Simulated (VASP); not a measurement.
# HfGeTe (P4/nmm) in VASP: single point with r2SCAN

Aim: the single point of HfGeTe with r2SCAN.

Program: VASP 6.6.1. These are calculated values, not measurements. Logs are shortened: lines on timing, memory, paths and dates and some standing lists are left out, and cuts for length are marked.

## (1) The cell of the first run

The structure is tetragonal, space group P4/nmm (No. 129). Conventional cell: a = 3.733 Å, b = 3.733 Å, c = 10.145 Å, α = 90.00°, β = 90.00°, γ = 90.00°. Hf (site symmetry 4mm) has 4 Ge at 2.82 Å and 4 Te at 2.96 Å and 4 Hf at 3.73 Å within 3.8 Å. Within 3.5 Å of Ge (site symmetry -4m2) lie 4 Ge at 2.64 Å and 4 Hf at 2.82 Å. Within 4.0 Å of Te (site symmetry 4mm) lie 4 Hf at 2.96 Å and 4 Te at 3.73 Å and 4 Ge at 3.92 Å.

## (2) Single point, r2SCAN

POSCAR

```
HfGeTe
1.0
    3.7330496200      0.0000000000      0.0000000000
    0.0000000000      3.7330496200      0.0000000000
    0.0000000000      0.0000000000     10.1449821100
Hf Ge Te
2 2 2
Direct
    0.0000000000      0.5000000000      0.7915890900
    0.5000000000      0.0000000000      0.2084109100
    0.0000000000      0.0000000000      0.0000000000
    0.5000000000      0.5000000000      0.0000000000
    0.5000000000      0.0000000000      0.6602042000
    0.0000000000      0.5000000000      0.3397958000
```

INCAR.step1

```
SYSTEM = HfGeTe
PREC     = Accurate       ! precision mode
ENCUT    = 520            ! plane-wave cutoff, eV
ISMEAR   = -1             ! smearing method
SIGMA    = 0.05           ! smearing width, eV
LREAL    = .FALSE.        ! projectors in reciprocal space
LASPH    = .TRUE.         ! aspherical terms in the spheres
NELM     = 100            ! most SCF steps
NBANDS   = 39             ! bands
GGA      = PE             ! functional
ALGO     = Normal         ! electronic algorithm
EDIFF    = 1E-4           ! SCF threshold, eV
LWAVE    = .TRUE.         ! write WAVECAR
LCHARG   = .FALSE.        ! write CHGCAR
```

INCAR.step2

```
SYSTEM = HfGeTe
PREC     = Accurate       ! precision mode
ENCUT    = 520            ! plane-wave cutoff, eV
EDIFF    = 1E-6           ! SCF threshold, eV
ISMEAR   = -1             ! smearing method
SIGMA    = 0.05           ! smearing width, eV
LREAL    = .FALSE.        ! projectors in reciprocal space
LASPH    = .TRUE.         ! aspherical terms in the spheres
NELM     = 100            ! most SCF steps
ALGO     = Normal         ! electronic algorithm
ISIF     = 2              ! what is computed and relaxed
LWAVE    = .FALSE.        ! write WAVECAR
LCHARG   = .FALSE.        ! write CHGCAR
METAGGA  = R2SCAN         ! meta-GGA
LMIXTAU  = .TRUE.       
NBANDS   = 39             ! bands
ISTART   = 1
```

KPOINTS

```
regular mesh
0
G
  9 9 4
  0 0 0
```

Potentials or basis: VASP PAW PBE potentials, release 64 (Hf_pv, Ge_d, Te).

Launch:

```sh
cat potpaw_PBE.64/Hf_pv/POTCAR potpaw_PBE.64/Ge_d/POTCAR potpaw_PBE.64/Te/POTCAR > POTCAR
cp INCAR.step1 INCAR
mpirun -np 1 vasp_std > vasp.out
cp INCAR.step2 INCAR
mpirun -np 1 vasp_std > vasp.out
```

OUTCAR:

```text
SYSTEM = HfGeTe
   PREC = Accurate
   ENCUT = 520
   EDIFF = 1E-6
   ISMEAR = -1
   LREAL = .FALSE.
   LASPH = .TRUE.
   NELM = 100
   ISIF = 2
   METAGGA = R2SCAN
   ISTART = 1

 ion  position               nearest neighbor table
   1  0.000  0.500  0.792-   3 2.82   4 2.82   3 2.82   4 2.82   5 2.96   5 2.96   5 2.96   5 2.96

   2  0.500  0.000  0.208-   3 2.82   4 2.82   4 2.82   3 2.82   6 2.96   6 2.96   6 2.96   6 2.96

   3  0.000  0.000  0.000-   4 2.64   4 2.64   4 2.64   4 2.64   2 2.82   2 2.82   1 2.82   1 2.82

   4  0.500  0.500  0.000-   3 2.64   3 2.64   3 2.64   3 2.64   2 2.82   1 2.82   1 2.82   2 2.82

   5  0.500  0.000  0.660-   1 2.96   1 2.96   1 2.96   1 2.96
   6  0.000  0.500  0.340-   2 2.96   2 2.96   2 2.96   2 2.96

  LATTYP: Found a simple tetragonal cell.
 ALAT       =     3.7330496200
 C/A-ratio  =     2.7176124463

  Lattice vectors:

 A1 = (   3.7330496200,   0.0000000000,   0.0000000000)
 A2 = (   0.0000000000,   3.7330496200,   0.0000000000)
 A3 = (   0.0000000000,   0.0000000000,  10.1449821100)

Analysis of symmetry for initial positions (statically):
=====================================================================
 Subroutine PRICEL returns:
 Original cell was already a primitive cell.

 Routine SETGRP: Setting up the symmetry group for a
 simple tetragonal supercell.

 Subroutine GETGRP returns: Found 16 space group operations
 (whereof  8 operations were pure point group operations)
 out of a pool of 16 trial point group operations.

The static configuration has the point symmetry D_2d.
 The point group associated with its full space group is D_4h.

Analysis of symmetry for dynamics (positions and initial velocities):
=====================================================================
 Subroutine PRICEL returns:
 Original cell was already a primitive cell.

 Routine SETGRP: Setting up the symmetry group for a
 simple tetragonal supercell.

 Subroutine GETGRP returns: Found 16 space group operations
 (whereof  8 operations were pure point group operations)
 out of a pool of 16 trial point group operations.

The dynamic configuration has the point symmetry D_2d.
 The point group associated with its full space group is D_4h.

 Subroutine INISYM returns: Found 16 space group operations
 (whereof  8 operations are pure point group operations),
 and found     1 'primitive' translations

----------------------------------------------------------------------------------------

                                     Primitive cell

  volume of cell :     141.3770

  direct lattice vectors                    reciprocal lattice vectors
     3.733049620  0.000000000  0.000000000     0.267877500  0.000000000  0.000000000
     0.000000000  3.733049620  0.000000000     0.000000000  0.267877500  0.000000000
     0.000000000  0.000000000 10.144982110     0.000000000  0.000000000  0.098570898

  length of vectors
     3.733049620  3.733049620 10.144982110     0.267877500  0.267877500  0.098570898

  position of ions in fractional coordinates (direct lattice)
     0.000000000  0.500000000  0.791589090
     0.500000000  0.000000000  0.208410910
     0.000000000  0.000000000  0.000000000
     0.500000000  0.500000000  0.000000000
     0.500000000  0.000000000  0.660204200
     0.000000000  0.500000000  0.339795800

  ion indices of the primitive-cell ions
   primitive index   ion index
                 1           1
                 2           2
                 3           3
                 4           4
                 5           5
                 6           6

----------------------------------------------------------------------------------------

 KPOINTS: regular mesh

Automatic generation of k-mesh.
 Grid dimensions read from file:
 generate k-points for:    9    9    4

 Generating k-lattice:

  Cartesian coordinates                     Fractional coordinates (reciprocal lattice)
     0.029764167  0.000000000  0.000000000     0.111111111  0.000000000  0.000000000
     0.000000000  0.029764167  0.000000000     0.000000000  0.111111111  0.000000000
     0.000000000  0.000000000  0.024642725     0.000000000  0.000000000  0.250000000

  Length of vectors
     0.029764167  0.029764167  0.024642725

  Shift w.r.t. Gamma in fractional coordinates (k-lattice)
     0.000000000  0.000000000  0.000000000

 Subroutine IBZKPT returns following result:
 ===========================================

 Found     45 irreducible k-points:

 Following reciprocal coordinates:
            Coordinates               Weight
  0.000000  0.000000  0.000000      1.000000
  0.111111  0.000000  0.000000      4.000000
  0.222222  0.000000  0.000000      4.000000
  0.333333  0.000000  0.000000      4.000000
  0.444444  0.000000  0.000000      4.000000
  0.111111  0.111111  0.000000      4.000000
[... 16 lines left out ...]
  0.333333  0.111111  0.250000     16.000000
  0.444444  0.111111  0.250000     16.000000
 [... further k-points ...]
   k-points           NKPTS =     45   k-points in BZ     NKDIM =     45   number of bands    NBANDS=     39
   number of dos      NEDOS =    301   number of ions     NIONS =      6
   total plane-waves  NPLWV =  62720
   dimension x,y,z NGX =    28 NGY =   28 NGZ =   80
   dimension x,y,z NGXF=    56 NGYF=   56 NGZF=  160
   ions per type =               2   2   2
   NGX,Y,Z   is equivalent  to a cutoff of  12.47, 12.47, 13.11 a.u.
   NGXF,Y,Z  is equivalent  to a cutoff of  24.94, 24.94, 26.22 a.u.
 SYSTEM =  HfGeTe
   PREC   = accura    normal or accurate (medium, high low for compatibility)
   ISTART =      1    job   : 0-new  1-cont  2-samecut
   ICHARG =      0    charge: 1-file 2-atom 10-const
   ISPIN  =      1    spin polarized calculation?
   LNONCOLLINEAR =      F non collinear calculations
   LSORBIT =      F    spin-orbit coupling
   LASPH  =      T    aspherical Exc in radial PAW
   ENCUT  =  520.0 eV  38.22 Ry    6.18 a.u.   6.94  6.94 18.86*2*pi/ulx,y,z
   NELM   =    100;   NELMIN=  2; NELMDL=  0     # of ELM steps
   EDIFF  = 0.1E-05   stopping-criterion for ELM
   LREAL  =      F    real-space projection
   EDIFFG = 0.1E-04   stopping-criterion for IOM
   NSW    =      0    number of steps for IOM
   IBRION =     -1    ionic relax: 0-MD 1-quasi-New 2-CG
   NFREE  =      0    steps in history (QN), initial steepest desc. (CG)
   ISIF   =      2    stress and relaxation
   ISYM   =      2    0-nonsym 1-usesym 2-fastsym
   POTIM  = 0.5000    time-step for ionic-motion
   TEBEG  =    0.0;   TEEND  =   0.0 temperature during run
   PSTRESS=    0.0 pullay stress
   NELECT =      60.0000    total number of electrons
   NUPDOWN=      -1.0000    fix difference up-down
   EMIN   =  10.00;   EMAX   =-10.00  energy-range for DOS
   EFERMI =   0.00;   METHOD = LEGACY
   ISMEAR =    -1;   SIGMA  =   0.05  broadening in eV -4-tet -1-fermi 0-gaus
   EFERMI_NEDOS =   21; number of points for ismear=-14 and -15
   IALGO  =     38    algorithm
   IMIX   =      4    mixing-type and parameters
     AMIX     =   0.40;   BMIX     =  1.00
     AMIX_MAG =   1.60;   BMIX_MAG =  1.00
  volume/ion in A,a.u.               =      23.56       159.01
  Fermi-wavevector in a.u.,A,eV,Ry     =   1.230266  2.324865 20.593154  1.513554
  Thomas-Fermi vector in A             =   2.365121
   LORBIT       =      0    0 simple, 1 ext, 2 COOP (PROOUT), +10 PAW based schemes
   METAGGA = R2SCAN    functional components
   LHFCALC =     F    Hartree Fock is set to
   AEXX    =    0.0000 exact exchange contribution
   IVDW    =     0    specifies the selected vdW correction
   LEPSILON=     F    determine dielectric tensor
   LRPA    =     F    only Hartree local field effects (RPA)
 non-spin polarized calculation
  energy-cutoff  :      520.00
  volume of cell :      141.38
 maximum number of plane-waves:      3834
 NGX is ok and might be reduce to    28
   NGX = 13   NGY = 13   NGZ = 37

 number of electron      59.9999958 magnetization

 Free energy of the ion-electron system (eV)
  ---------------------------------------------------
  ext. energy  EPLUGINS =         0.00000000
  ---------------------------------------------------
  free energy    TOTEN  =      -173.44985833 eV

  energy without entropy =     -173.43880080  energy(sigma->0) =     -173.44432957

 E-fermi :   6.3190     XC(G=0): -11.1779

 val. band max:        6.3056057286   @ k =   0.4444   0.0000   0.2500
 cond. band min:       6.4123914861   @ k =   0.4444   0.0000   0.0000
 fundamental gap:      0.1067857574
 Fermi energy:         6.3190171726

 k-point     1 :       0.0000    0.0000    0.0000
  band No.  band energies     occupation
      1     -26.2507      2.00000
      2     -26.2428      2.00000
      3     -26.1379      2.00000
      4     -26.1379      2.00000
      5     -26.1376      2.00000
      6     -26.1376      2.00000
[... 31 lines left out ...]
     38      10.1479      0.00000
     39      11.2336      0.00000

 k-point     2 :       0.1111    0.0000    0.0000
  band No.  band energies     occupation
      1     -26.2492      2.00000
      2     -26.2418      2.00000
      3     -26.1489      2.00000
      4     -26.1486      2.00000
      5     -26.1368      2.00000
      6     -26.1365      2.00000
[... 31 lines left out ...]
     38      10.4113      0.00000
     39      10.8795      0.00000

 k-point     3 :       0.2222    0.0000    0.0000
  band No.  band energies     occupation
      1     -26.2451      2.00000
      2     -26.2391      2.00000
      3     -26.1767      2.00000
      4     -26.1763      2.00000
      5     -26.1341      2.00000
      6     -26.1339      2.00000
[... 31 lines left out ...]
     38       9.9032      0.00000
     39      10.9504      0.00000

 k-point     4 :       0.3333    0.0000    0.0000
  band No.  band energies     occupation
      1     -26.2402      2.00000
      2     -26.2365      2.00000
      3     -26.2081      2.00000
      4     -26.2076      2.00000
      5     -26.1310      2.00000
      6     -26.1308      2.00000
[... 31 lines left out ...]
     38       9.6753      0.00000
     39      10.4756      0.00000
[... 754 lines left out ...]
     38       9.8887      0.00000
     39      11.1713      0.00000

 k-point    23 :       0.3333    0.1111    0.2500
  band No.  band energies     occupation
      1     -26.2387      2.00000
      2     -26.2353      2.00000
      3     -26.2066      2.00000
      4     -26.2061      2.00000
      5     -26.1415      2.00000
      6     -26.1413      2.00000
[... 31 lines left out ...]
     38      10.2036      0.00000
     39      10.7522      0.00000

 k-point    24 :       0.4444    0.1111    0.2500
  band No.  band energies     occupation
      1     -26.2352      2.00000
      2     -26.2343      2.00000
      3     -26.2265      2.00000
      4     -26.2261      2.00000
      5     -26.1393      2.00000
      6     -26.1392      2.00000
[... 31 lines left out ...]
     38       9.9982      0.00000
     39      10.9250      0.00000

 [... further k-points ...]
[... 5 lines left out ...]
  --------------------------------------------------------------------------------------
  -------------------------------------------------------------------------------------
  Total       -0.1562792     -0.1562792      0.3010932      0.0000000      0.0000000     -0.0000000
  in kB       -1.7710585     -1.7710585      3.4121863      0.0000000      0.0000000     -0.0000000
  external PRESSURE =      -0.0433102 kB  Pullay stress =       0.0000000 kB

 VOLUME and BASIS-vectors are now :
 -----------------------------------------------------------------------------
  energy-cutoff  :      520.00
  volume of cell :      141.38
      direct lattice vectors                 reciprocal lattice vectors
     3.733049620  0.000000000  0.000000000     0.267877500  0.000000000  0.000000000
     0.000000000  3.733049620  0.000000000     0.000000000  0.267877500  0.000000000
     0.000000000  0.000000000 10.144982110     0.000000000  0.000000000  0.098570898

 POSITION                                       TOTAL-FORCE (eV/Angst)
 -----------------------------------------------------------------------------------
      0.00000      1.86652      8.03066        -0.000000     -0.000000     -0.042300
      1.86652      0.00000      2.11432        -0.000000     -0.000000      0.042300
      0.00000      0.00000      0.00000         0.000000     -0.000000      0.000000
      1.86652      1.86652      0.00000        -0.000000      0.000000      0.000000
      1.86652      0.00000      6.69776        -0.000000     -0.000000     -0.007224
      0.00000      1.86652      3.44722        -0.000000      0.000000      0.007224
 -----------------------------------------------------------------------------------
    total drift:                                0.000000      0.000000     -0.000000

  FREE ENERGIE OF THE ION-ELECTRON SYSTEM (eV)
  ---------------------------------------------------
  free  energy   TOTEN  =      -173.4498583311 eV

  energy  without entropy=     -173.4388007992  energy(sigma->0) =     -173.44432957
```

It took 11 min on 1 thread of Intel Xeon Platinum 8375C at 2.90GHz (Ice Lake), shared host; peak memory 0.41 GiB.

What came out:

| Quantity | Value |
| --- | --- |
| Free energy | -173.4499 eV |
| Pressure | 0.0 GPa |
| Largest force | 0.042 eV/Å |
| Band gap on the k mesh | zero (bands 30 and 31 overlap by 0.37 eV) |

Forces in eV/Å, atoms in the order of the input:
```
Hf   0.000  0.000 -0.042
Hf   0.000  0.000  0.042
Ge   0.000  0.000  0.000
Ge   0.000  0.000  0.000
Te   0.000  0.000 -0.007
Te   0.000  0.000  0.007
```

Caveat: the PAW data sets were made with another functional, which shifts forces and pressure a little; spin-orbit coupling is left out, which moves the levels of the heavy elements.
